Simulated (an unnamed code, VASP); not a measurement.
# Cross-check of CdGa2Se4 between VASP and the unnamed code, part 2 of 2

One calculation is typed for both programs; each brings its own data sets. How far apart do they land? The cell is taken from a series of runs on this material, whose earlier steps may have relaxed, scaled, displaced or heated it; both programs get it as it stands.

VASP 6.6.1 and the unnamed code.

So far: Starting point; the unnamed code: single point, PBEsol.

## Step 3: VASP: single point, PBEsol

Level of this step: VASP Kohn-Sham DFT of a periodic cell, PBEsol, VASP PAW PBE potentials, recommended; plane waves and PAW (Cd, Ga_d, Se) (VASP).

The same cell, functional and mesh now go to VASP, with its own data sets.

Lines of VASP's logs that name or quote its potential files are left out.

Contents of INCAR:

```
PREC = Accurate ; ENCUT = 520
EDIFF = 1E-6 ; ISMEAR = 0
SIGMA = 0.01 ; LREAL = F
LASPH = T ; NELM = 80
ALGO = Normal ; ISIF = 2
LWAVE = F ; LCHARG = F
GGA = PS ; NBANDS = 40
```

Contents of POSCAR:

```
CdGa2Se4
1.0
   -2.8652710014      2.8652710014      5.3820788765
    2.8652710014     -2.8652710014      5.3820788765
    2.8652710014      2.8652710014     -5.3820788765
Cd Ga Se
1 2 4
Direct
    0.0000000000      0.0000000000      0.0000000000
    0.7500000000      0.2500000000      0.5000000000
    0.5000000000      0.5000000000      0.0000000000
    0.3955856860      0.4170926415      0.5327971423
    0.5829073585      0.1157045008     -0.0215069554
    0.8842954992      0.8627885437      0.4672028577
    0.1372114563      0.6044143140      1.0215069554
```

Contents of KPOINTS:

```
Automatic mesh
0
Gamma
  6 6 6
```

The projector-augmented-wave data sets are Cd, Ga_d and Se (PBE family, release 64).

Command:

```
$ mpirun -np 1 vasp_std > vasp.out
```

Numbers of over 12 decimals in the logs are rounded to 6 here.

The log of the run:

```text
[banner, memory and clock lines left out]
POSCAR found type information on POSCAR CdGaSe
 POSCAR found :  3 types and       7 ions
|                                                                             |
|                                                                             |
|     You enforced a specific xc type in the INCAR file but a different       |
|     [... a line on the potential file left out ...]
|     I HOPE YOU KNOW WHAT YOU ARE DOING!                                     |
|                                                                             |

 LDA part: xc-table for (Slater+PW92), standard interpolation
 POSCAR, INCAR and KPOINTS ok, starting setup
 FFT: planning ... GRIDC
 FFT: planning ... GRID_SOFT
 FFT: planning ... GRID
 WAVECAR not read
 entering main loop
N       E                     dE             d eps       ncg     rms          rms(c)
DAV:   1     0.568479235131E+03    0.56848E+03   -0.27977E+04  3208   0.188E+03
DAV:   2     0.529797058857E+02   -0.51550E+03   -0.48892E+03  3136   0.547E+02
DAV:   3    -0.242731415077E+02   -0.77253E+02   -0.75748E+02  3368   0.153E+02
DAV:   4    -0.282711974767E+02   -0.39981E+01   -0.39811E+01  3616   0.388E+01
DAV:   5    -0.283585190512E+02   -0.87322E-01   -0.87299E-01  3320   0.520E+00    0.843E+00
DAV:   6    -0.274941329126E+02    0.86439E+00   -0.14577E+00  3888   0.217E+01    0.644E+00
DAV:   7    -0.274271243475E+02    0.67009E-01   -0.88274E-01  3488   0.509E+00    0.260E+00
DAV:   8    -0.274239674301E+02    0.31569E-02   -0.16365E-01  3368   0.451E+00    0.697E-01
DAV:   9    -0.274212676658E+02    0.26998E-02   -0.18441E-02  3712   0.191E+00    0.170E-01
DAV:  10    -0.274216410679E+02   -0.37340E-03   -0.32809E-03  3304   0.308E-01    0.746E-02
DAV:  11    -0.274216601258E+02   -0.19058E-04   -0.68886E-04  3608   0.271E-01    0.354E-02
DAV:  12    -0.274216742071E+02   -0.14081E-04   -0.10958E-04  3328   0.624E-02    0.171E-02
DAV:  13    -0.274216727065E+02    0.15006E-05   -0.89024E-06  3952   0.188E-02    0.894E-03
DAV:  14    -0.274216716432E+02    0.10633E-05   -0.57637E-06  3104   0.271E-02    0.158E-03
DAV:  15    -0.274216717121E+02   -0.68873E-07   -0.96046E-07  1976   0.108E-02
   1 F= -.27421672E+02 E0= -.27421672E+02  d E =-.389471E-30
```

Hardware: 1 MPI rank of an x86-64 processor (model not recorded), shared host.

OUTCAR, selected parts (step 3):

```text
 ion  position               nearest neighbor table
   1  0.000  0.000  0.000-   7 2.63   4 2.63   6 2.63   5 2.63
   2  0.750  0.250  0.500-   5 2.43   7 2.43   4 2.43   6 2.43
   3  0.500  0.500  0.000-   7 2.42   4 2.42   6 2.42   5 2.42
   4  0.396  0.417  0.533-   3 2.42   2 2.43   1 2.63
   5  0.583  0.116  0.978-   3 2.42   2 2.43   1 2.63
   6  0.884  0.863  0.467-   3 2.42   2 2.43   1 2.63
   7  0.137  0.604  0.022-   3 2.42   2 2.43   1 2.63

----------------------------------------------------------------------------------------

  volume of cell :     176.7427

  direct lattice vectors                    reciprocal lattice vectors
    -2.865271001  2.865271001  5.382078876     0.000000000  0.174503563  0.092900905
     2.865271001 -2.865271001  5.382078876     0.174503563  0.000000000  0.092900905
     2.865271001  2.865271001 -5.382078876     0.174503563  0.174503563  0.000000000

 Following reciprocal coordinates:
            Coordinates               Weight
  0.000000  0.000000  0.000000      1.000000
  0.166667  0.000000 -0.000000      8.000000
  0.333333  0.000000 -0.000000      8.000000
  0.500000  0.000000 -0.000000      4.000000
  0.166667  0.166667 -0.000000      8.000000
  0.333333  0.166667 -0.000000      8.000000
 -0.333333 -0.166667  0.500000      8.000000
  0.500000  0.166667  0.000000      8.000000
  0.500000 -0.166667 -0.333333      8.000000
 -0.333333  0.166667  0.000000      8.000000
  0.333333 -0.166667 -0.166667      8.000000
 -0.166667  0.166667  0.000000      4.000000
  0.333333  0.333333 -0.000000      8.000000
  0.500000  0.333333 -0.000000      8.000000
  0.500000 -0.333333 -0.166667      8.000000
[...]
34       5.3048      0.00000
     35       6.6401      0.00000
     36       7.0866      0.00000
     37       7.3246      0.00000
     38       7.7188      0.00000
     39       8.0179      0.00000
     40       8.2668      0.00000

 k-point    20 :      -0.1667    0.1667    0.1667
  band No.  band energies     occupation
      1     -12.5103      2.00000
      2     -12.4852      2.00000
      3     -12.4590      2.00000
      4     -12.3629      2.00000
      5     -12.3313      2.00000
      6     -12.3204      2.00000
      7     -12.2945      2.00000
      8     -12.2900      2.00000
      9     -12.2558      2.00000
     10     -12.2538      2.00000
     11     -11.0679      2.00000
     12     -10.0404      2.00000
     13      -9.8964      2.00000
     14      -9.6998      2.00000
     15      -5.6990      2.00000
     16      -5.6199      2.00000
     17      -5.6106      2.00000
     18      -5.5979      2.00000
     19      -5.5539      2.00000
     20      -4.2844      2.00000
     21      -2.9643      2.00000
     22      -1.7073      2.00000
     23      -1.2170      2.00000
     24      -0.9678      2.00000
     25      -0.9338      2.00000
     26      -0.5168      2.00000
     27       0.3756      2.00000
     28       0.5575      2.00000
     29       0.8496      2.00000
     30       1.3569      2.00000
     31       1.6691      2.00000
     32       4.9489      0.00000
     33       5.6395      0.00000
     34       5.7762      0.00000
     35       6.0741      0.00000
     36       6.5957      0.00000
     37       7.2190      0.00000
     38       8.0350      0.00000
     39       8.2360      0.00000
     40       8.3509      0.00000

 k-point    21 :       0.3333    0.3333    0.1667
  band No.  band energies     occupation
      1     -12.5314      2.00000
      2     -12.4682      2.00000
      3     -12.4208      2.00000
      4     -12.4178      2.00000
      5     -12.3417      2.00000
      6     -12.3207      2.00000
      7     -12.2888      2.00000
      8     -12.2876      2.00000
      9     -12.2566      2.00000
     10     -12.2524      2.00000
     11     -10.4859      2.00000
     12     -10.3554      2.00000
     13     -10.0127      2.00000
     14      -9.9103      2.00000
     15      -5.6852      2.00000
     16      -5.6394      2.00000
     17      -5.6034      2.00000
     18      -5.5862      2.00000
     19      -5.5503      2.00000
     20      -3.9479      2.00000
     21      -3.8340      2.00000
     22      -2.6238      2.00000
     23      -1.5497      2.00000
     24      -0.4177      2.00000
     25       0.0807      2.00000
     26       0.3214      2.00000
     27       0.7296      2.00000
     28       1.1077      2.00000
     29       1.2608      2.00000
     30       1.2680      2.00000
     31       1.4141      2.00000
     32       4.5094      0.00000
     33       4.5163      0.00000
     34       5.3358      0.00000
     35       6.5448      0.00000
     36       7.3639      0.00000
     37       7.4685      0.00000
     38       7.9210      0.00000
     39       7.9250      0.00000
     40       8.2581      0.00000

 k-point    22 :      -0.3333    0.3333    0.1667
  band No.  band energies     occupation
      1     -12.5163      2.00000
      2     -12.4849      2.00000
      3     -12.4415      2.00000
      4     -12.3906      2.00000
      5     -12.3354      2.00000
      6     -12.3179      2.00000
      7     -12.2915      2.00000
      8     -12.2888      2.00000
      9     -12.2558      2.00000
     10     -12.2535      2.00000
     11     -10.7536      2.00000
     12     -10.2251      2.00000
     13     -10.0412      2.00000
     14      -9.7552      2.00000
     15      -5.7469      2.00000
     16      -5.6587      2.00000
     17      -5.5991      2.00000
     18      -5.5863      2.00000
     19      -5.5543      2.00000
     20      -4.0481      2.00000
     21      -3.2334      2.00000
     22      -1.9601      2.00000
     23      -1.2627      2.00000
     24      -0.8822      2.00000
     25      -0.3501      2.00000
     26      -0.1449      2.00000
     27       0.0654      2.00000
     28       0.6097      2.00000
     29       0.8692      2.00000
     30       1.4150      2.00000
     31       1.6293      2.00000
     32       5.0069      0.00000
     33       5.1850      0.00000
     34       5.8974      0.00000
     35       6.2903      0.00000
     36       6.8380      0.00000
     37       7.4171      0.00000
     38       7.8233      0.00000
     39       8.1885      0.00000
     40       8.3566      0.00000

 [... further k-points ...]

------------------------ aborting loop because EDIFF is reached ----------------------------------------

  FORCE on cell =-STRESS in cart. coord.  units (eV):
  Direction    XX          YY          ZZ          XY          YZ          ZX
  --------------------------------------------------------------------------------------
  augment   258.61080   258.61080   258.59030    -0.00137     0.00012     0.00012
  -------------------------------------------------------------------------------------
  Total        0.1725343      0.1725343      0.2337144      0.0000008      0.0000000      0.0000000
  in kB        1.5640282      1.5640282      2.1186272      0.0000075      0.0000000      0.0000000
  external PRESSURE =       1.7488946 kB  Pullay stress =       0.0000000 kB

 VOLUME and BASIS-vectors are now :
 -----------------------------------------------------------------------------
  energy-cutoff  :      520.00
  volume of cell :      176.74
      direct lattice vectors                 reciprocal lattice vectors
    -2.865271001  2.865271001  5.382078876     0.000000000  0.174503563  0.092900905
     2.865271001 -2.865271001  5.382078876     0.174503563  0.000000000  0.092900905
     2.865271001  2.865271001 -5.382078876     0.174503563  0.174503563  0.000000000

 POSITION                                       TOTAL-FORCE (eV/Angst)
 -----------------------------------------------------------------------------------
      0.00000      0.00000      0.00000         0.000000      0.000000     -0.000000
      0.00000      2.86527      2.69104         0.000000      0.000000     -0.000000
      0.00000      0.00000      5.38208         0.000000      0.000000     -0.000000
      1.58823      1.46498      1.50634         0.011542      0.003762      0.018278
      1.46498      4.14231     -1.50634         0.003762     -0.011542     -0.018278
      1.27704      1.40029      6.88842        -0.011542     -0.003762      0.018278
      1.40029     -1.27704      3.87574        -0.003762      0.011542     -0.018278
 -----------------------------------------------------------------------------------
    total drift:                               -0.000000     -0.000000     -0.000002

  FREE ENERGIE OF THE ION-ELECTRON SYSTEM (eV)
  ---------------------------------------------------
  free  energy   TOTEN  =       -27.4216717121 eV

  energy  without entropy=      -27.4216717121  energy(sigma->0) =      -27.42167171

[... 2 further parts left out ...]
```

The run ends at a pressure of 0.17 GPa, with forces up to 0.022 eV/Å.

## Step 4: Side by side

Known differences besides the potentials themselves: fixed occupations in the unnamed code, narrow Gaussian smearing in VASP; the data sets hold 110 valence electrons in the unnamed code (on its PAW soft_1 files) and 62 in VASP; the cutoff is 420 eV in the unnamed code and 520 eV in VASP; the unnamed code makes its cores anew for this functional, VASP keeps those of its PBE data sets. Total energies have different zeros and are not compared.

The two programs side by side:

```csv
quantity,unnamed code,VASP,difference
gap on the k mesh (eV),1.368,1.366,+0.002
```

A gap on the mesh is an upper bound, since the band edges may lie between its points.

## Step 5: Outcome

| Property | Result |
| --- | --- |
| difference in gap on the k mesh (single point, PBEsol) | 0.0021 eV |

The difference in gap on the k mesh is 0.0021 eV (single point, PBEsol), within the 0.08 eV picked in this series as the mark of a large difference. The data sets hold unlike numbers of valence electrons (110 in the unnamed code and 62 in VASP), so part of the differences may come from the potentials. Such differences can come from data sets, numerical settings and the points named under the comparisons, not from the functional's error against experiment.

[Lines on the potential files, build, host, timing and source positions are cut from VASP's logs without a mark.]

[Logs are printed without paths, hosts, clocks, repeated set-up lines and the standing remarks that a program may print on its own settings, such as how far it seeks lower states.]

[Hosts, paths, dates, database ids (printed as entryN), source tags and the programs' standing remarks are cut or masked in the printed files.]

[VASP runs that did not converge can be left out without a line of their own.]
